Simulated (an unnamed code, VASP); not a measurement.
# Cs12HPt6C12 (start site: H_i hop between voids (1.5 A)) in two plane-wave programs

Wanted: the spread between two codes on one cell, functional and k mesh. The unnamed-code run is a path of several images between two structures; VASP solves one of them, and the two are compared there.

Calculated with the unnamed code; plane waves, with VASP 6.6.1 beside it; PBEsol.

**1. Set-up**

The cell holds 31 atoms: 12 Cs, 6 Pt, 12 C and 1 H. Cell: a = 9.676 Å, b = 9.676 Å, c = 10.410 Å, α = 90.0°, β = 90.0°, γ = 120.0°. It derives from Cs2PtC2 (Cs2PtC2 (P-3m1)). Regions: defect, 6 atoms (1 H, 2 Pt, 2 Cs and 1 C); mover, 1 atom (1 H). Nearest the centre at fractional (0.303, 0.281, 0.397): H31 at 1.21 Å, Cs2 at 2.69 Å, Cs8 at 2.70 Å, Pt16 at 2.75 Å, C22 at 2.96 Å, Cs5 at 3.00 Å, Cs4 at 3.34 Å, C24 at 3.38 Å. The cell carries charge +1.0.

**2. The unnamed code: path of images, PBEsol**

The unnamed code runs on its default PAW (the set named soft_2) files.

With cell and atoms fixed, the geometry can't cause a difference; cores, projectors, grids and the points listed under the comparison can.

input.yaml

```yaml
crystal:
  lattice:
    - [8.37932997, 4.83780842, 0.0]
    - [-8.37932997, 4.83780842, 0.0]
    - [0.0, 0.0, 10.41042972]
  atoms:
    - { symbol: Cs, position: [-0.00110864, 0.6683876, 0.12869948] }
    - { symbol: Cs, position: [0.33345784, 0.33252494, 0.14169571] }
    - { symbol: Cs, position: [0.66303148, -0.00330132, 0.12873463] }
    - { symbol: Cs, position: [-0.00481395, 0.33251649, 0.35880301] }
    - { symbol: Cs, position: [0.32041516, -0.0151602, 0.35805704] }
    - { symbol: Cs, position: [0.66815796, 0.68011263, 0.35802353] }
    - { symbol: Pt, position: [-0.00318847, -0.00141666, -0.00021672] }
    - { symbol: Pt, position: [0.33076108, 0.66642395, -0.00032599] }
    - { symbol: Pt, position: [0.66873831, 0.33251437, -0.00714125] }
    - { symbol: C, position: [-0.00168627, 0.00221627, 0.18942411] }
    - { symbol: C, position: [0.32863897, 0.66297331, 0.18932122] }
    - { symbol: C, position: [0.67736989, 0.33241821, 0.18625981] }
    - { symbol: C, position: [0.00071606, 0.00531284, 0.31013954] }
    - { symbol: C, position: [0.32797658, 0.6596934, 0.31004128] }
    - { symbol: C, position: [0.66000798, 0.33247231, 0.30590998] }
    - { symbol: Cs, position: [0.00381301, 0.67425273, 0.6346993] }
    - { symbol: Cs, position: [0.31158069, 0.33254269, 0.65022925] }
    - { symbol: Cs, position: [0.66208601, -0.0092984, 0.63476968] }
    - { symbol: Cs, position: [-0.00072978, 0.33245044, 0.86842296] }
    - { symbol: Cs, position: [0.3300505, -6.137e-05, 0.86332092] }
    - { symbol: Cs, position: [0.66263414, 0.66502321, 0.86339116] }
    - { symbol: Pt, position: [-0.00041769, 0.00340848, 0.49982672] }
    - { symbol: Pt, position: [0.32870562, 0.6616058, 0.49972914] }
    - { symbol: Pt, position: [0.63445417, 0.33243716, 0.49676518] }
    - { symbol: C, position: [-0.00481007, -0.00159276, 0.68953708] }
    - { symbol: C, position: [0.32921779, 0.66668696, 0.68942315] }
    - { symbol: C, position: [0.6789736, 0.33249715, 0.68369772] }
    - { symbol: C, position: [-0.00418089, -0.00218395, 0.81029104] }
    - { symbol: C, position: [0.33051274, 0.66709822, 0.81017579] }
    - { symbol: C, position: [0.66920903, 0.33242129, 0.80531788] }
    - { symbol: H, position: [0.48994994, 0.33252503, 0.42977252] }
total_charge: 1
basis:
  ecutwfc: 420
  xc_grid: 2
hamiltonian:
  xc: pbesol
kpoints:
  mp_grid: { grid: [1, 1, 1] }
scf:
  occupations: { method: fermi_dirac, width: 0.01 }
  max_iter: 100
output:
  forces: true
neb:
  images: 5
  f_tol: 0.05
  climbing: true
  initial_path: idpp
  max_iterations: 45
  order_check: true
  final_atoms:
    - { symbol: Cs, position: [0.00051242, 0.66461019, 0.12824752] }
    - { symbol: Cs, position: [0.32973872, 0.33000357, 0.14129398] }
    - { symbol: Cs, position: [0.6650388, 0.00093086, 0.12822236] }
    - { symbol: Cs, position: [-0.00378079, 0.34322156, 0.35785789] }
    - { symbol: Cs, position: [0.34343548, -0.00428766, 0.35716866] }
    - { symbol: Cs, position: [0.66862376, 0.66815444, 0.35806227] }
    - { symbol: Pt, position: [-0.00481551, -0.00478634, -0.00763319] }
    - { symbol: Pt, position: [0.33281268, 0.66682195, -0.00065172] }
    - { symbol: Pt, position: [0.66630025, 0.33302714, -0.00040256] }
    - { symbol: C, position: [-0.01392416, -0.01390688, 0.18562189] }
    - { symbol: C, position: [0.33526101, 0.66553342, 0.1889824] }
    - { symbol: C, position: [0.66486372, 0.33502122, 0.18923476] }
    - { symbol: C, position: [0.00360219, 0.00334829, 0.30526195] }
    - { symbol: C, position: [0.33632353, 0.66327029, 0.30970916] }
    - { symbol: C, position: [0.66367196, 0.33559936, 0.30997497] }
    - { symbol: Cs, position: [0.00190514, 0.66026631, 0.63418125] }
    - { symbol: Cs, position: [0.35224681, 0.35215359, 0.64967227] }
    - { symbol: Cs, position: [0.65998595, 0.00183441, 0.63430484] }
    - { symbol: Cs, position: [0.0008719, 0.33371804, 0.86278261] }
    - { symbol: Cs, position: [0.33371468, 0.00114868, 0.86291286] }
    - { symbol: Cs, position: [0.66468888, 0.66479925, 0.8679926] }
    - { symbol: Pt, position: [0.02924064, 0.02898397, 0.49615449] }
    - { symbol: Pt, position: [0.33558838, 0.66430581, 0.49940602] }
    - { symbol: Pt, position: [0.66474391, 0.33513391, 0.49963494] }
    - { symbol: C, position: [-0.01484959, -0.01475535, 0.68321663] }
    - { symbol: C, position: [0.33455115, 0.66852243, 0.68910645] }
    - { symbol: C, position: [0.66855767, 0.33472576, 0.68936732] }
    - { symbol: C, position: [-0.00543245, -0.00532931, 0.8048395] }
    - { symbol: C, position: [0.33306074, 0.6678712, 0.80987054] }
    - { symbol: C, position: [0.66806761, 0.33333364, 0.81011938] }
    - { symbol: H, position: [0.17458417, 0.17292593, 0.42933054] }
```

The run is started by

```sh
$ dft run input.yaml --threads 4 --pin off --max-ram 7536MiB --backend cpu --events-out ev --progress --plain --runs-dir out
```

Numbers of over 12 decimals in the logs are rounded to 6 here.

Output:

```text
Warning: neb: disabling space-group detection — the band's intermediate images generally break the endpoint symmetry, so no spatial operation reduces the k-mesh or symmetrises the density, except that a semilocal band can use its path's symmetry ahead of convergence; time reversal is kept, so that k and −k are solved as one point where they differ and the mesh holds both, and exact exchange and, on two spinor compone [...]
Engine: dft, x86_64-unknown-linux-gnu
Pseudopotentials: kind: paw
Pseudopotential: Cs, paw, valence charge 9, recommended cutoff 420 eV (normal), Cs.paw
Pseudopotential: Pt, paw, valence charge 18, recommended cutoff 420 eV (normal), Pt.paw
Pseudopotential: C, paw, valence charge 4, recommended cutoff 420 eV (normal), C.paw
Pseudopotential: H, paw, valence charge 1, recommended cutoff 420 eV (normal), H.paw
Functional definition: PBEsol
  exchange = pbesol_x
  correlation = pbesol_c
parallel-image band execution: 4 concurrent image workers
NEB image 0
Crystal: 31 atoms, lattice volume = 844.028 Å³
Basis set: ecut = 420 eV, 16487 PW (Γ), exchange–correlation on 144×144×144 points (8 copies of the dense FFT grid, shifted against one another)
Bands: 163, of which v1, the nominal top of the filled ones, is band 132 counted from 1 (131 counted from 0)
Symmetry: 1 space group operations
k-points: 1
Non-local potential: Cs, projectors of the file, l = 0: 3, l = 1: 2, l = 2: 2, l = 3: 2
Non-local potential: Pt, projectors of the file, l = 0: 3, l = 1: 2, l = 2: 2, l = 3: 1
Non-local potential: C, projectors of the file, l = 0: 2, l = 1: 2, l = 2: 1
Non-local potential: H, projectors of the file, l = 0: 2, l = 1: 1
PAW form: soft (Blöchl's): semilocal exchange-correlation on the pseudo side does not see the compensation charge
PAW frozen core: Cs, regenerated for the run's functional, and the local potential with it (the file was generated under x = pbe(κ = 0.804, μ = 0.219515), c = pbe(β = 0.066725))
PAW frozen core: Pt, regenerated for the run's functional, and the local potential with it (the file was generated under x = pbe(κ = 0.804, μ = 0.219515), c = pbe(β = 0.066725))
PAW frozen core: C, regenerated for the run's functional, and the local potential with it (the file was generated under x = pbe(κ = 0.804, μ = 0.219515), c = pbe(β = 0.066725))
PAW one-centre angular grid: Cs, 194 points (default); XC on 64 Gauss nodes
PAW one-centre angular grid: Pt, 590 points (default); XC on 64 Gauss nodes
PAW one-centre angular grid: C, 110 points (default); XC on 64 Gauss nodes
PAW one-centre angular grid: H, 110 points (default); XC on 64 Gauss nodes
Initial density: superposition of atomic densities (neutral atoms scaled as one to the charged cell's electrons: chi_scale 0, normalization atom), corrected by the library's trained network
Initial wavefunctions: pseudopotential atomic-orbital guess
Functional: x = pbesol(κ = 0.804, μ = 0.123457), c = pbesol(β = 0.046)
SCF iter   1: F=—  HF=-144314.533656 eV  |F-HF|=—  |Δ(HF+E_count)|=         —  Δρ=1.32e-2  dr2=2.35e0  ethr=1.77e-3  ⟨swp⟩=6.0  Hψ=663  notcnv=0  defer=19
preconditioner: auto → Resta (q_TF=auto, 2.248 Å⁻¹)  ε∞=4.7  [insulator: Δε(μ)=0.760 eV  Ē_g=9.168 eV  σ=0.010 eV  W_gap=1.00  n_scr=156 (ndim 8)  ℏωp=17.7 eV  f_vac=0.075  D(μ)=0.00/eV (n_scr^D=0)  ε∞_Penn≈4.7]
SCF iter   2: F=—  HF=-144314.128972 eV  |F-HF|=—  |Δ(HF+E_count)|=   4.05e-1  Δρ=5.70e-3  dr2=4.71e-1  ethr=8.89e-4  ⟨swp⟩=2.0  Hψ=247  notcnv=0  defer=24
SCF iter   3: F=—  HF=-144314.083923 eV  |F-HF|=—  |Δ(HF+E_count)|=   4.50e-2  Δρ=2.53e-3  dr2=9.78e-2  ethr=1.79e-4  ⟨swp⟩=2.0  Hψ=228  notcnv=0  defer=25
SCF iter   4: F=—  HF=-144314.074219 eV  |F-HF|=—  |Δ(HF+E_count)|=   9.70e-3  Δρ=1.23e-3  dr2=1.92e-2  ethr=3.70e-5  ⟨swp⟩=2.0  Hψ=222  notcnv=0  defer=25
SCF iter   5: F=—  HF=-144314.072538 eV  |F-HF|=—  |Δ(HF+E_count)|=   1.68e-3  Δρ=6.06e-4  dr2=6.89e-3  ethr=7.27e-6  ⟨swp⟩=2.0  Hψ=250  notcnv=0  defer=25
SCF iter   6: F=—  HF=-144314.072110 eV  |F-HF|=—  |Δ(HF+E_count)|=   4.28e-4  Δρ=2.26e-4  dr2=7.49e-4  ethr=2.61e-6  ⟨swp⟩=2.0  Hψ=247  notcnv=0  defer=25
SCF iter   7: F=—  HF=-144314.072162 eV  |F-HF|=—  |Δ(HF+E_count)|=   5.15e-5  Δρ=1.57e-4  dr2=5.54e-4  ethr=2.84e-7  ⟨swp⟩=2.0  Hψ=233  notcnv=0  defer=25
[...]
SCF iter  11: F=—  HF=-144313.260889 eV  |F-HF|=—  |Δ(HF+E_count)|=   2.05e-8  Δρ=3.91e-6  dr2=1.16e-7  ethr=4.25e-10  ⟨swp⟩=2.0  Hψ=190  notcnv=0  defer=25
SCF iter  12: F=-144313.260889 eV  HF=-144313.260889 eV  |F-HF|=1.46e-10  |Δ(HF+E_count)|=   2.41e-8  Δρ=1.49e-6  dr2=1.54e-8  ethr=3.79e-11  ⟨swp⟩=4.0  Hψ=483  notcnv=0
SCF 100 converged in 12 iterations: F = -144313.260889 eV  dr2 = 1.54e-8
NEB iter  12: max|band force component| = 4.656e-2 eV/Å  barrier→ = 0.8220 eV  barrier← = 0.8219 eV  CI = image 3  CI's point: of a kind that is not told: the force calls were inconclusive, a negative curvature could not be distinguished from the path's own, the only one lies far off the path, or fixed occupations may fill a level only in part  Δτ_max = 0.0000 Å  (505 SCF iters)
SCF converged after 10 iterations
Free energy (F): -144313.250208 eV
Harris-Foulkes:  -144313.250208 eV  (|F-HF|=2.33e-8)
Internal energy: -144313.250208 eV  (E = F + TS)
E sigma→0 (E₀):  -144313.250208 eV
Fermi energy:    7.147308 eV
--- Per-component energies (eV) ---
  E_band       = -2794.368572
  E_kinetic    = 6603.085068
  E_local      = -25011.880498  (includes V_loc(G=0)·N_el)
  E_nonlocal   = 1926.550660
  E_hartree    = 9908.782165
  E_xc         = -4203.541681
  E_vxc        = -4035.342204  (∫ρ·V_xc dr)
  E_paw        = -116845.144762  (= ΣΔE_a)
  E_vpaw       = -2094.343227  (= ΣTr[D̂ρ^β])
  E_aug_tail   = 0.000268  (compensation charges beyond the density's cutoff)
  E_ewald      = -16694.806442
  E_core_change = 3.705014  (= ΣΔE_core)
  E_smearing   = -0.000000  (= −TS)
  E_closure    = 0.000000  (closes the sum)
  E_deformation_potential = 13.722734  (in the stress; not in F)
  Σ components = -144313.250208   (vs F -144313.250208, Δ=0.00e0)
--- Forces (eV/Å), atoms counted from 1 ---
  atom   1  Cs     0.00740020    -0.00048711     0.00054594
  atom   2  Cs     0.00020416    -0.00017393     0.00677049
  atom   3  Cs     0.00421691    -0.00620344     0.00065005
  atom   4  Cs    -0.00669588     0.00172597     0.00081534
  atom   5  Cs     0.01144397    -0.00640364     0.00516955
  atom   6  Cs    -0.00499675     0.00531607     0.00080614
  atom   7  Pt     0.01157237    -0.01539485     0.00635640
  atom   8  Pt     0.00300532    -0.00183710     0.00012500
  atom   9  Pt     0.01952005    -0.00229880     0.00576006
  atom  10  C     -0.00476768     0.02638209    -0.03343633
  atom  11  C     -0.02564570     0.01496984    -0.02433973
  atom  12  C     -0.02601583    -0.00988315    -0.02990072
  atom  13  C     -0.01335752    -0.02465510     0.03587319
  atom  14  C     -0.00189444     0.00102937     0.01908098
  atom  15  C      0.01514193     0.02373362     0.03269201
  atom  16  Cs    -0.00034012    -0.00475556     0.00108769
  atom  17  Cs    -0.01301961     0.00783855    -0.00146905
  atom  18  Cs     0.00437355     0.00278679     0.00111056
  atom  19  Cs     0.00605294     0.00024759     0.00251941
  atom  20  Cs    -0.00042251     0.00005042     0.00156414
  atom  21  Cs     0.00271513    -0.00529748     0.00242307
  atom  22  Pt     0.01065112     0.01283877    -0.02214998
  atom  23  Pt     0.00317059    -0.00189223     0.01140862
  atom  24  Pt    -0.00708260    -0.01738976    -0.02172822
  atom  25  C      0.00882811     0.01625092    -0.01758233
  atom  26  C      0.00387372    -0.00223903    -0.03205587
  atom  27  C     -0.01000478    -0.01617724    -0.01775967
  atom  28  C     -0.01666964    -0.01313869     0.02516715
  atom  29  C      0.01546821    -0.00878448     0.01303110
  atom  30  C      0.00274322     0.02116496     0.02528727
  atom  31  H      0.00050879     0.00267709     0.00224455
  max |Σ_I F_I| component: 6.68e-5 eV/Å
--- Band table (eV) ---
  k-point 0: bands = [... 128 lower, 6.7261, 6.8218, 6.8578, 6.9015, 7.3930, 8.2969, 8.4191, 8.7624, ... 27 higher]
this run last wrote the band of iteration 12 to <dir>
--- NEB band (7 images, 12 band iterations, 1148 SCF iterations) ---
  forward barrier  = 0.822045 eV
  backward barrier = 0.821877 eV
  lagrangian_above_aufbau_ev (what the smearing adds, to first order; not taken off the barriers): saddle image -0.000000 eV, end points -0.000000 and -0.000000 eV
  climbing image's point = of a kind that is not told: the force calls were inconclusive, a negative curvature could not be distinguished from the path's own, the only one lies far off the path, or fixed occupations may fill a level only in part (lowest curvatures found: -1.04 and 0.11 eV/Å²)
  energies are F+E_penalty+E_count in eV, relative to image 0
  image     s (Å)  Δ vs image 0  max|band force component| (eV/Å)
      0    0.0000      0.000000                                 —
      1    0.8714      0.109490                          2.702e-2
      2    1.7429      0.478193                          4.656e-2
  *   3    2.6144      0.822045                          3.597e-2
      4    3.4842      0.481223                          4.638e-2
      5    4.3538      0.111499                          2.661e-2
      6    5.2233      0.000168                                 —
  climbing-image geometry (image 3):
  cell:  # Å, volume = 844.0275 Å³
    - [8.37932997, 4.83780842, 0.0]
    - [-8.37932997, 4.83780842, 0.0]
    - [0.0, 0.0, 10.41042972]
  atoms:
    - { symbol: Cs, position: [-0.00710893, 0.662246, 0.121221] }
    - { symbol: Cs, position: [0.331894, 0.327185, 0.128881] }
    - { symbol: Cs, position: [0.670914, 0.00124565, 0.121232] }
    - { symbol: Cs, position: [0.00187865, 0.329075, 0.360769] }
    - { symbol: Cs, position: [0.331867, -0.041430, 0.316533] }
    - { symbol: Cs, position: [0.661942, 0.659110, 0.360777] }
    - { symbol: Pt, position: [-0.00499317, 0.00111531, -0.00319205] }
    - { symbol: Pt, position: [0.331896, 0.668547, -0.00297172] }
    - { symbol: Pt, position: [0.668782, 0.338001, -0.00312056] }
    - { symbol: C, position: [0.013002, 0.00474521, 0.190760] }
    - { symbol: C, position: [0.331897, 0.649734, 0.186577] }
    - { symbol: C, position: [0.650806, 0.323652, 0.190840] }
    - { symbol: C, position: [0.058748, 0.032442, 0.306375] }
    - { symbol: C, position: [0.331913, 0.642613, 0.307329] }
    - { symbol: C, position: [0.605011, 0.305569, 0.306445] }
    - { symbol: Cs, position: [0.00204164, 0.678674, 0.628588] }
    - { symbol: Cs, position: [0.331880, 0.377668, 0.675809] }
    - { symbol: Cs, position: [0.661830, 0.00850118, 0.628592] }
    - { symbol: Cs, position: [-0.00734341, 0.338423, 0.869943] }
    - { symbol: Cs, position: [0.331906, 0.010025, 0.860904] }
    - { symbol: Cs, position: [0.671141, 0.677661, 0.869949] }
    - { symbol: Pt, position: [0.104185, 0.056491, 0.497216] }
    - { symbol: Pt, position: [0.331921, 0.668723, 0.496927] }
    - { symbol: Pt, position: [0.559617, 0.284198, 0.497293] }
    - { symbol: C, position: [0.050438, 0.029546, 0.686822] }
    - { symbol: C, position: [0.331912, 0.693925, 0.686752] }
    - { symbol: C, position: [0.613476, 0.311057, 0.686889] }
    - { symbol: C, position: [0.014424, 0.015542, 0.804802] }
    - { symbol: C, position: [0.331901, 0.686774, 0.807544] }
    - { symbol: C, position: [0.649388, 0.333005, 0.804890] }
    - { symbol: H, position: [0.332190, 0.172789, 0.488944] }
```

Wall time 5.3 min (4 threads of Intel Xeon Platinum 8488C (Sapphire Rapids), shared host); peak memory 2.9 GiB.

Reading the cycles: dr2 is the Hartree energy of the density residual (eV), the measure of convergence; HF is the Harris–Foulkes estimate of the energy, which meets the free energy F at convergence.

(Part 1 of 2 ends here.)

[Lines on the potential files, build, host, timing and source positions are cut from VASP's logs without a mark.]

[Logs are printed without paths, hosts, clocks, repeated set-up lines and the standing remarks that a program may print on its own settings, such as how far it seeks lower states.]

[Hosts, paths, dates, database ids (printed as entryN), source tags and the programs' standing remarks are cut or masked in the printed files.]

[VASP runs that did not converge can be left out without a line of their own.]
